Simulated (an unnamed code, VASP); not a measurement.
# BaTe: VASP beside the unnamed code

Aim: how closely do two programs agree when they are given the same cell, functional and k mesh? The cell comes out of the VASP series on this material, whose earlier steps may have relaxed, scaled or displaced it; both programs get it as it stands.

Program: the unnamed code. Level of theory: plane waves, with VASP 6.6.1 beside it; relaxation of cell and atoms at PBEsol and relaxation of cell and atoms at PBE. Results are calculated unless marked as measured.

## Step 1: Starting point

Symmetry: Fm-3m, No. 225, cubic system. Conventional cell: a = 6.969 Å, b = 6.969 Å, c = 6.969 Å, α = 90.00°, β = 90.00°, γ = 90.00°. Ba has 6 Te at 3.48 Å nearest. Nearest to Te lie 6 Ba at 3.48 Å. Farther neighbours and most contacts between anions are not listed.

As a file:

```cif
data_structure
_symmetry_space_group_name_H-M 'P 1'
_symmetry_Int_Tables_number 1
_cell_length_a 4.9279
_cell_length_b 4.9279
_cell_length_c 4.9279
_cell_angle_alpha 60.000
_cell_angle_beta 60.000
_cell_angle_gamma 60.000
_cell_volume 84.62
loop_
_atom_site_label
_atom_site_type_symbol
_atom_site_fract_x
_atom_site_fract_y
_atom_site_fract_z
_atom_site_occupancy
Ba1 Ba 0.00000 0.00000 0.00000 1
Te2 Te 0.50000 0.50000 0.50000 1
```

## Step 2: VASP: relaxation of cell and atoms, PBEsol

The relaxed volume is the usual yardstick between codes: its relative difference is about their pressure difference at one cell divided by the bulk modulus.

Lines of VASP's logs that name or quote its potential files are left out.

Contents of INCAR:

```
SYSTEM = BaTe
PREC = Accurate
ENCUT = 450
EDIFF = 1E-06
NELM = 100
ISMEAR = 0
SIGMA = 0.03
LREAL = .FALSE.
ALGO = Normal
GGA = PS
NBANDS = 14
LORBIT = 11
LWAVE = .FALSE.
LCHARG = .FALSE.
KPAR = 4
IBRION = 2
NSW = 50
ISIF = 3
EDIFFG = -0.006
```

Contents of POSCAR:

```
BaTe
1.0
    0.0000000000      3.4845831231      3.4845831231
    3.4845831231      0.0000000000      3.4845831231
    3.4845831231      3.4845831231      0.0000000000
Ba Te
1 1
Direct
    0.0000000000      0.0000000000      0.0000000000
    0.5000000000      0.5000000000      0.5000000000
```

Contents of KPOINTS:

```
Automatic mesh
0
Gamma
6 6 6
0 0 0
```

The projector-augmented-wave data sets are Ba_sv and Te (PBE family, release 64).

On the command line:

```console
$ mpirun -np 4 vasp_std
```

Numbers of over 12 decimals in the logs are rounded to 6 here.

The program printed:

```text
[banner, memory and clock lines left out]
running    4 mpi-ranks, on    1 nodes
 distrk:  each k-point on    1 cores,    4 groups
 distr:  one band on    1 cores,    1 groups

 POSCAR found type information on POSCAR BaTe
 POSCAR found :  2 types and       2 ions
|                                                                             |
|               ----> ADVICE to this user running VASP <----                  |
|                                                                             |
|     You enforced a specific xc type in the INCAR file but a different       |
|     [... a line on the potential file left out ...]
|     I HOPE YOU KNOW WHAT YOU ARE DOING!                                     |
|                                                                             |

 LDA part: xc-table for (Slater+PW92), standard interpolation
 POSCAR, INCAR and KPOINTS ok, starting setup
 FFT: planning ... GRIDC
 FFT: planning ... GRID_SOFT
 FFT: planning ... GRID
 WAVECAR not read
 entering main loop
       N       E                     dE             d eps       ncg     rms          rms(c)
DAV:   1     0.776442567551E+02    0.77644E+02   -0.57825E+03   448   0.843E+02
DAV:   2    -0.441546307107E+01   -0.82060E+02   -0.76481E+02   576   0.163E+02
DAV:   3    -0.918378281327E+01   -0.47683E+01   -0.47397E+01   606   0.403E+01
DAV:   4    -0.930553160961E+01   -0.12175E+00   -0.12168E+00   538   0.669E+00
DAV:   5    -0.931000579166E+01   -0.44742E-02   -0.44741E-02   598   0.101E+00    0.369E+00
DAV:   6    -0.919744224088E+01    0.11256E+00   -0.14218E-01   508   0.184E+00    0.242E+00
DAV:   7    -0.918885181397E+01    0.85904E-02   -0.98678E-02   556   0.165E+00    0.750E-01
DAV:   8    -0.919102029872E+01   -0.21685E-02   -0.12255E-02   472   0.631E-01    0.170E-01
DAV:   9    -0.919129019147E+01   -0.26989E-03   -0.94379E-04   532   0.185E-01    0.460E-02
DAV:  10    -0.919129471656E+01   -0.45251E-05   -0.16905E-04   490   0.777E-02    0.147E-02
DAV:  11    -0.919130716970E+01   -0.12453E-04   -0.40874E-05   504   0.360E-02    0.173E-02
DAV:  12    -0.919130485340E+01    0.23163E-05   -0.66307E-06   526   0.139E-02    0.323E-03
DAV:  13    -0.919130501733E+01   -0.16393E-06   -0.37708E-07   254   0.334E-03
   1 F= -.91913050E+01 E0= -.91913050E+01  d E =-.919131E+01
 curvature:   0.00 expect dE= 0.000E+00 dE for cont linesearch  0.000E+00
 trial: gam= 0.00000 g(F)=  0.235E-63 g(S)=  0.145E-08 ort = 0.000E+00 (trialstep = 0.100E+01)
 search vector abs. value=  0.155E-08
 reached required accuracy - stopping structural energy minimisation
```

Hardware: 4 MPI ranks of Intel Xeon Platinum 8488C (Sapphire Rapids), shared host.

OUTCAR, selected parts (step 2):

```text
ion  position               nearest neighbor table
   1  0.000  0.000  0.000-   2 3.48   2 3.48   2 3.48   2 3.48   2 3.48   2 3.48
   2  0.500  0.500  0.500-   1 3.48   1 3.48   1 3.48   1 3.48   1 3.48   1 3.48

  LATTYP: Found a face centered cubic cell.
 ALAT       =     6.9691662462

 Subroutine GETGRP returns: Found 48 space group operations
 (whereof 48 operations were pure point group operations)

The static configuration has the point symmetry O_h .

 Found     16 irreducible k-points:

   k-points           NKPTS =     16   k-points in BZ     NKDIM =     16   number of bands    NBANDS=     14

   dimension x,y,z NGX =    36 NGY =   36 NGZ =   36
   dimension x,y,z NGXF=    72 NGYF=   72 NGZF=   72

   ENCUT  =  450.0 eV  33.07 Ry    5.75 a.u.   8.52  8.52  8.52*2*pi/ulx,y,z

   NELECT =      16.0000    total number of electrons

 k-points in reciprocal lattice and weights: Automatic mesh
   0.00000000  0.00000000  0.00000000       0.005
   0.16666667  0.00000000  0.00000000       0.037
   0.33333333  0.00000000  0.00000000       0.037
   0.50000000  0.00000000  0.00000000       0.019
   0.16666667  0.16666667  0.00000000       0.028
   0.33333333  0.16666667  0.00000000       0.111
   0.50000000  0.16666667  0.00000000       0.111
  -0.33333333  0.16666667  0.00000000       0.111
  -0.16666667  0.16666667  0.00000000       0.056
[...]
-0.33333333  0.33333333  0.16666667       0.111
  -0.33333333  0.50000000  0.16666667       0.056

 average (electrostatic) potential at core
       1 -36.7141       2 -90.1479

 E-fermi :   2.4025

 k-point     1 :       0.0000    0.0000    0.0000
  band No.  band energies     occupation
    ...
      4      -9.8516      2.00000
      5      -7.3709      2.00000
      6       2.2381      2.00000
      7       2.2381      2.00000
      8       2.2381      2.00000
      9       5.0420      0.00000
     10       5.0936      0.00000
     11       5.0936      0.00000
     12       5.0936      0.00000
     13       5.7539      0.00000
    ...

 k-point     2 :       0.1667    0.0000    0.0000
  band No.  band energies     occupation
    ...
      4      -9.8548      2.00000
      5      -7.1604      2.00000
      6       1.3965      2.00000
      7       1.8422      2.00000
      8       1.8422      2.00000
      9       5.1266      0.00000
     10       5.4387      0.00000
     11       5.4387      0.00000
     12       6.1669      0.00000
     13       6.5360      0.00000
    ...

 k-point     3 :       0.3333    0.0000    0.0000
  band No.  band energies     occupation
    ...
      4      -9.8610      2.00000
      5      -6.7693      2.00000
      6       0.3358      2.00000
      7       1.2856      2.00000
      8       1.2856      2.00000
      9       5.5538      0.00000
     10       6.3224      0.00000
     11       6.3224      0.00000
     12       7.5477      0.00000
     13       8.2159      0.00000
    ...

  Total        0.0001418      0.0001418      0.0001418      0.0000000      0.0000000     -0.0000000
  in kB        0.0026842      0.0026842      0.0026842      0.0000000      0.0000000     -0.0000000
  external PRESSURE =       0.0026842 kB  Pullay stress =       0.0000000 kB

  energy-cutoff  :      450.00
  volume of cell :       84.62
      direct lattice vectors                 reciprocal lattice vectors
     0.000000000  3.484583123  3.484583123    -0.143489187  0.143489187  0.143489187
     3.484583123  0.000000000  3.484583123     0.143489187 -0.143489187  0.143489187
     3.484583123  3.484583123  0.000000000     0.143489187  0.143489187 -0.143489187

 POSITION                                       TOTAL-FORCE (eV/Angst)
 -----------------------------------------------------------------------------------
      0.00000      0.00000      0.00000         0.000000      0.000000     -0.000000
      3.48458      3.48458      3.48458         0.000000      0.000000      0.000000
 -----------------------------------------------------------------------------------
    total drift:                                0.000000      0.000000      0.000000

  FREE ENERGIE OF THE ION-ELECTRON SYSTEM (eV)
  ---------------------------------------------------
  free  energy   TOTEN  =        -9.1913050173 eV

  energy  without entropy=       -9.1913050173  energy(sigma->0) =       -9.19130502

 reached required accuracy - stopping structural energy minimisation

 total charge
# of ion       s       p       d       tot
------------------------------------------
    1        2.006   5.596   0.278   7.880
    2        1.344   2.119   0.004   3.467
--------------------------------------------------
tot          3.350   7.715   0.281  11.347

[... 3 further parts left out ...]
```

CONTCAR:

```
BaTe
   1.00000000000000
     0.0000000000000000    3.4845831231000002    3.4845831231000002
     3.4845831231000002    0.0000000000000000    3.4845831231000002
     3.4845831231000002    3.4845831231000002    0.0000000000000000
  Ba              Te
     1     1
Direct
     0.0000000000000000    0.0000000000000000    0.0000000000000000
     0.5000000000000000    0.5000000000000000    0.5000000000000000
```

Harder data sets than Ba_sv exist (the GW ones), and pressures, volumes and forces can shift noticeably with them.

## Step 3: unnamed code: relaxation of cell and atoms, PBEsol

The unnamed code runs on its default PAW (the set named soft_2) files.

The same cell, functional, mesh and smearing now go to the unnamed code, which takes its cutoff from its data sets.

Contents of input.yaml:

```yaml
crystal:
  lattice:
    - [0.0, 3.4845831231, 3.4845831231]
    - [3.4845831231, 0.0, 3.4845831231]
    - [3.4845831231, 3.4845831231, 0.0]
  atoms:
    - { symbol: Ba, position: [0.0, 0.0, 0.0] }
    - { symbol: Te, position: [0.5, 0.5, 0.5] }
hamiltonian:
  xc: pbesol
  pseudopotentials: { kind: paw }
kpoints:
  mp_grid: { grid: [6, 6, 6] }
scf:
  occupations: { method: gaussian, width: 0.03 }
relax:
  f_tol: 0.01
  max_steps: 60
  cell: { stress_tol: 0.05 }
output:
  forces: true
  stress: true
  write_density: true
  write_potential: true
  elf: true
  volumetric_format: npy
```

On the command line:

```console
$ dft run input.yaml --threads 4 --pin off --max-ram 9216MiB --backend cpu --events-out ev --progress --plain --runs-dir out
```

The program printed:

```text
Engine: dft, aarch64-unknown-linux-gnu
Pseudopotentials: kind: paw
Pseudopotential: Ba, paw, valence charge 10, recommended cutoff 420 eV (normal), Ba.paw
Pseudopotential: Te, paw, valence charge 16, recommended cutoff 420 eV (normal), Te.paw
Functional definition: PBEsol
  exchange = pbesol_x
  correlation = pbesol_c
Crystal: 2 atoms, lattice volume = 84.622 Å³
Basis set: ecut = 420 eV, 1639 PW (Γ), exchange–correlation on 72×72×72 points (8 copies of the dense FFT grid, shifted against one another)
Bands: 17, of which v1, the nominal top of the filled ones, is band 13 counted from 1 (12 counted from 0)
Symmetry: 48 space group operations
Space group: Fm-3m (ITA 225), of the structure as read, at distance tolerance 4.4e-5 Å
k-points: 16 of 216
Non-local potential: Ba, projectors of the file, l = 0: 3, l = 1: 2, l = 2: 2, l = 3: 2
Non-local potential: Te, projectors of the file, l = 0: 2, l = 1: 2, l = 2: 2, l = 3: 2
PAW form: soft (Blöchl's): semilocal exchange-correlation on the pseudo side does not see the compensation charge
PAW frozen core: Ba, regenerated for the run's functional, and the local potential with it (the file was generated under x = pbe(κ = 0.804, μ = 0.219515), c = pbe(β = 0.066725))
PAW frozen core: Te, regenerated for the run's functional, and the local potential with it (the file was generated under x = pbe(κ = 0.804, μ = 0.219515), c = pbe(β = 0.066725))
PAW one-centre angular grid: Ba, 194 points (default); XC on 64 Gauss nodes
PAW one-centre angular grid: Te, 590 points (default); XC on 64 Gauss nodes
Initial density: superposition of atomic densities (neutral atoms: chi_scale 0, normalization atom), corrected by the library's trained network
Initial wavefunctions: pseudopotential atomic-orbital guess
Functional: x = pbesol(κ = 0.804, μ = 0.123457), c = pbesol(β = 0.046)
SCF iter   1: F=—  HF=-12767.710539 eV  |F-HF|=—  |Δ(HF+E_count)|=         —  Δρ=2.09e-3  dr2=7.77e-3  ethr=1.77e-3  ⟨swp⟩=9.2  Hψ=1774  notcnv=0
preconditioner: auto → none  [insulator: Δε(μ)=1.433 eV  Ē_g=11.155 eV  σ=0.030 eV  W_gap=1.00  n_scr=14 (ndim 8)  ℏωp=15.1 eV  f_vac=0.011  D(μ)=0.00/eV (n_scr^D=0)  ε∞_Penn≈2.8]
SCF iter   2: F=—  HF=-12767.707644 eV  |F-HF|=—  |Δ(HF+E_count)|=   2.89e-3  Δρ=7.79e-4  dr2=3.61e-4  ethr=2.99e-5  ⟨swp⟩=3.6  Hψ=695  notcnv=0
SCF iter   3: F=—  HF=-12767.707693 eV  |F-HF|=—  |Δ(HF+E_count)|=   4.89e-5  Δρ=3.90e-4  dr2=8.83e-5  ethr=1.39e-6  ⟨swp⟩=2.1  Hψ=360  notcnv=0
SCF iter   4: F=—  HF=-12767.707732 eV  |F-HF|=—  |Δ(HF+E_count)|=   3.85e-5  Δρ=5.91e-5  dr2=1.71e-6  ethr=3.40e-7  ⟨swp⟩=2.0  Hψ=320  notcnv=0
iter 5 did not close the SCF: its close was put off for the readings that it lacked (scf_convergence_deferred on its scf_iter line)
SCF iter   5: F=-12767.707732 eV  HF=-12767.707732 eV  |F-HF|=3.58e-9  |Δ(HF+E_count)|=   7.57e-7  Δρ=7.20e-6  dr2=3.20e-8  ethr=6.56e-9  ⟨swp⟩=2.3  Hψ=425  notcnv=0
SCF iter   6: F=-12767.707732 eV  HF=-12767.707732 eV  |F-HF|=1.12e-9  |Δ(HF+E_count)|=   1.45e-8  Δρ=9.47e-7  dr2=1.62e-9  ethr=1.23e-10  ⟨swp⟩=6.6  Hψ=1746  notcnv=0
SCF 1 converged in 6 iterations: F = -12767.707732 eV  dr2 = 1.62e-9
  greatest PAW one-centre occupation: 0.998 electrons in one spin orbital (limit 2), on the Te atom at site 1 (counted from 0), in its partial waves of l = 2
relax step   1: F+E_penalty+E_count = -12767.70773249 eV  Δ(F+E_penalty+E_count) = +0.000e0 eV  max|allowed force component| = 2.225e-29 eV/Å  Δτ_max = 0.0000 Å  P = -0.369 GPa  Ω = 84.622 Å³  (6 SCF iters, dr2 threshold 1.00e-7 eV, accepted)
[...]
relax step   2: F+E_penalty+E_count = -12767.70895235 eV  Δ(F+E_penalty+E_count) = -1.220e-3 eV  max|allowed force component| = 1.196e-29 eV/Å  Δτ_max = 0.0000 Å  P = +0.004 GPa  Ω = 83.619 Å³  energy of the carried Pulay correction = +6.381e-5 eV  (4 SCF iters, dr2 threshold 2.00e-7 eV, accepted)
[...]
relax step   3: F+E_penalty+E_count = -12767.70889014 eV  Δ(F+E_penalty+E_count) = +6.221e-5 eV  max|allowed force component| = 1.206e-29 eV/Å  Δτ_max = 0.0000 Å  P = +0.004 GPa  Ω = 83.619 Å³  stress off target by 3.90e-3 GPa  SCF on the basis re-selected at this cell (its energy is not comparable with the rows above)  (5 SCF iters)
basis re-selected at this cell: Δ(F+E_penalty+E_count) = +6.221e-5 eV, ΔP = -0.000 GPa vs the last step (what re-selecting the basis moved, of the pressure what is left beyond the Pulay correction that the steps carried, after the strain that the cell walked since its last selection, with what the two solves' SCF thresholds leave and, on support functions, any second-order correction that the steps lacked; it is no m [...]
SCF converged after 5 iterations
Free energy (F): -12767.708890 eV
Harris-Foulkes:  -12767.708890 eV  (|F-HF|=1.82e-12)
Internal energy: -12767.708890 eV  (E = F + TS)
E sigma→0 (E₀):  -12767.708890 eV
Fermi energy:    7.256270 eV
--- Per-component energies (eV) ---
  E_band       = -329.797371
  E_kinetic    = 350.372415
  E_local      = -1824.181061  (includes V_loc(G=0)·N_el)
  E_nonlocal   = -249.112464
  E_hartree    = 1026.189518
  E_xc         = -291.044770
  E_vxc        = -240.860717  (∫ρ·V_xc dr)
  E_paw        = -9725.819248  (= ΣΔE_a)
  E_vpaw       = -418.394419  (= ΣTr[D̂ρ^β])
  E_aug_tail   = -0.000190  (compensation charges beyond the density's cutoff)
  E_ewald      = -2054.639339
  E_core_change = 0.526248  (= ΣΔE_core)
  E_smearing   = -0.000000  (= −TS)
  E_closure    = 0.000000  (closes the sum)
  Σ components = -12767.708890   (vs F -12767.708890, Δ=0.00e0)
--- Forces (eV/Å), atoms counted from 1 ---
  atom   1  Ba    -0.00000000     0.00000000    -0.00000000
  atom   2  Te     0.00000000    -0.00000000     0.00000000
  max |Σ_I F_I| component: 2.22e-29 eV/Å
--- Stress (GPa, compression-positive) ---
        0.003902      -0.000000      -0.000000
       -0.000000       0.003902      -0.000000
        0.000000      -0.000000       0.003902
  P = ⅓ Tr σ = 0.0039 GPa (0.039 kbar)
--- Band table (eV; the first three rows and the last of 16) ---
  k-point 0: bands = [... 9 lower, -3.0577, 6.5253, 6.5253, 6.5253, 9.4504, 9.4643, 9.4643, 9.4643]
  k-point 1: bands = [... 9 lower, -2.8352, 5.7087, 6.1505, 6.1505, 9.4750, 9.8007, 9.8007, 10.5553]
  k-point 2: bands = [... 9 lower, -2.4279, 4.6623, 5.6133, 5.6133, 9.8670, 10.6754, 10.6754, 11.9633]
  k-point 15: bands = [... 9 lower, -2.6660, 5.4397, 5.4980, 5.7970, 9.0344, 11.0543, 11.3278, 11.9512]
--- Relaxed structure (2 steps of the walk, 2 accepted, 1 SCFs on fresh bases) ---
  F+E_penalty+E_count = -12767.70889014 eV   max|allowed force component| = 1.206e-29 eV/Å   (the final SCF, on the basis selected at the relaxed cell)
  cell:  # Å, volume = 83.6186 Å³
    - [0, 3.470758, 3.470758]
    - [3.470758, 0, 3.470758]
    - [3.470758, 3.470758, 0]
  atoms:
    - { symbol: Ba, position: [0, 0, 0] }
    - { symbol: Te, position: [0.5, 0.5, 0.5] }
```

Wall time 2.2 s (4 threads of Arm Neoverse V2, shared host); peak memory 0.39 GiB.

## Step 4: Comparison

Known differences besides the PAW data sets themselves: both relaxations stop at a tolerance, which leaves soft axes loose, and VASP keeps its plane-wave basis; the data sets hold 26 valence electrons in the unnamed code (default PAW (the set named soft_2) files) and 16 in VASP; the cutoff is 420 eV in the unnamed code and 450 eV in VASP; the unnamed code makes its cores anew for this functional, VASP keeps those of its PBE data sets; VASP leaves aspherical gradient terms in its spheres out (LASPH is not set), the unnamed code keeps them; the unnamed code adds a Pulay correction to the stress that steers its cell, VASP none. Total energies have different zeros and are not compared.

Both answers:

| quantity | unnamed code | VASP | difference |
| --- | --- | --- | --- |
| volume (Å³) | 83.62 | 84.62 | -1.19 % |
| edge a after relaxation, in the typed setting (Å) | 4.908 | 4.928 | -0.40 % |

The walks stopped with 0.00 GPa left in the unnamed code and 0.00 GPa in VASP; each walk ends within a tolerance, so the volume difference is uncertain by about these residues over the bulk modulus, most in soft cells.

[end of part 1 of 2]

[Lines on the potential files, build, host, timing and source positions are cut from VASP's logs without a mark.]

[Logs are printed without paths, hosts, clocks, repeated set-up lines and the standing remarks that a program may print on its own settings, such as how far it seeks lower states.]

[Hosts, paths, dates, database ids (printed as entryN), source tags and the programs' standing remarks are cut or masked in the printed files.]
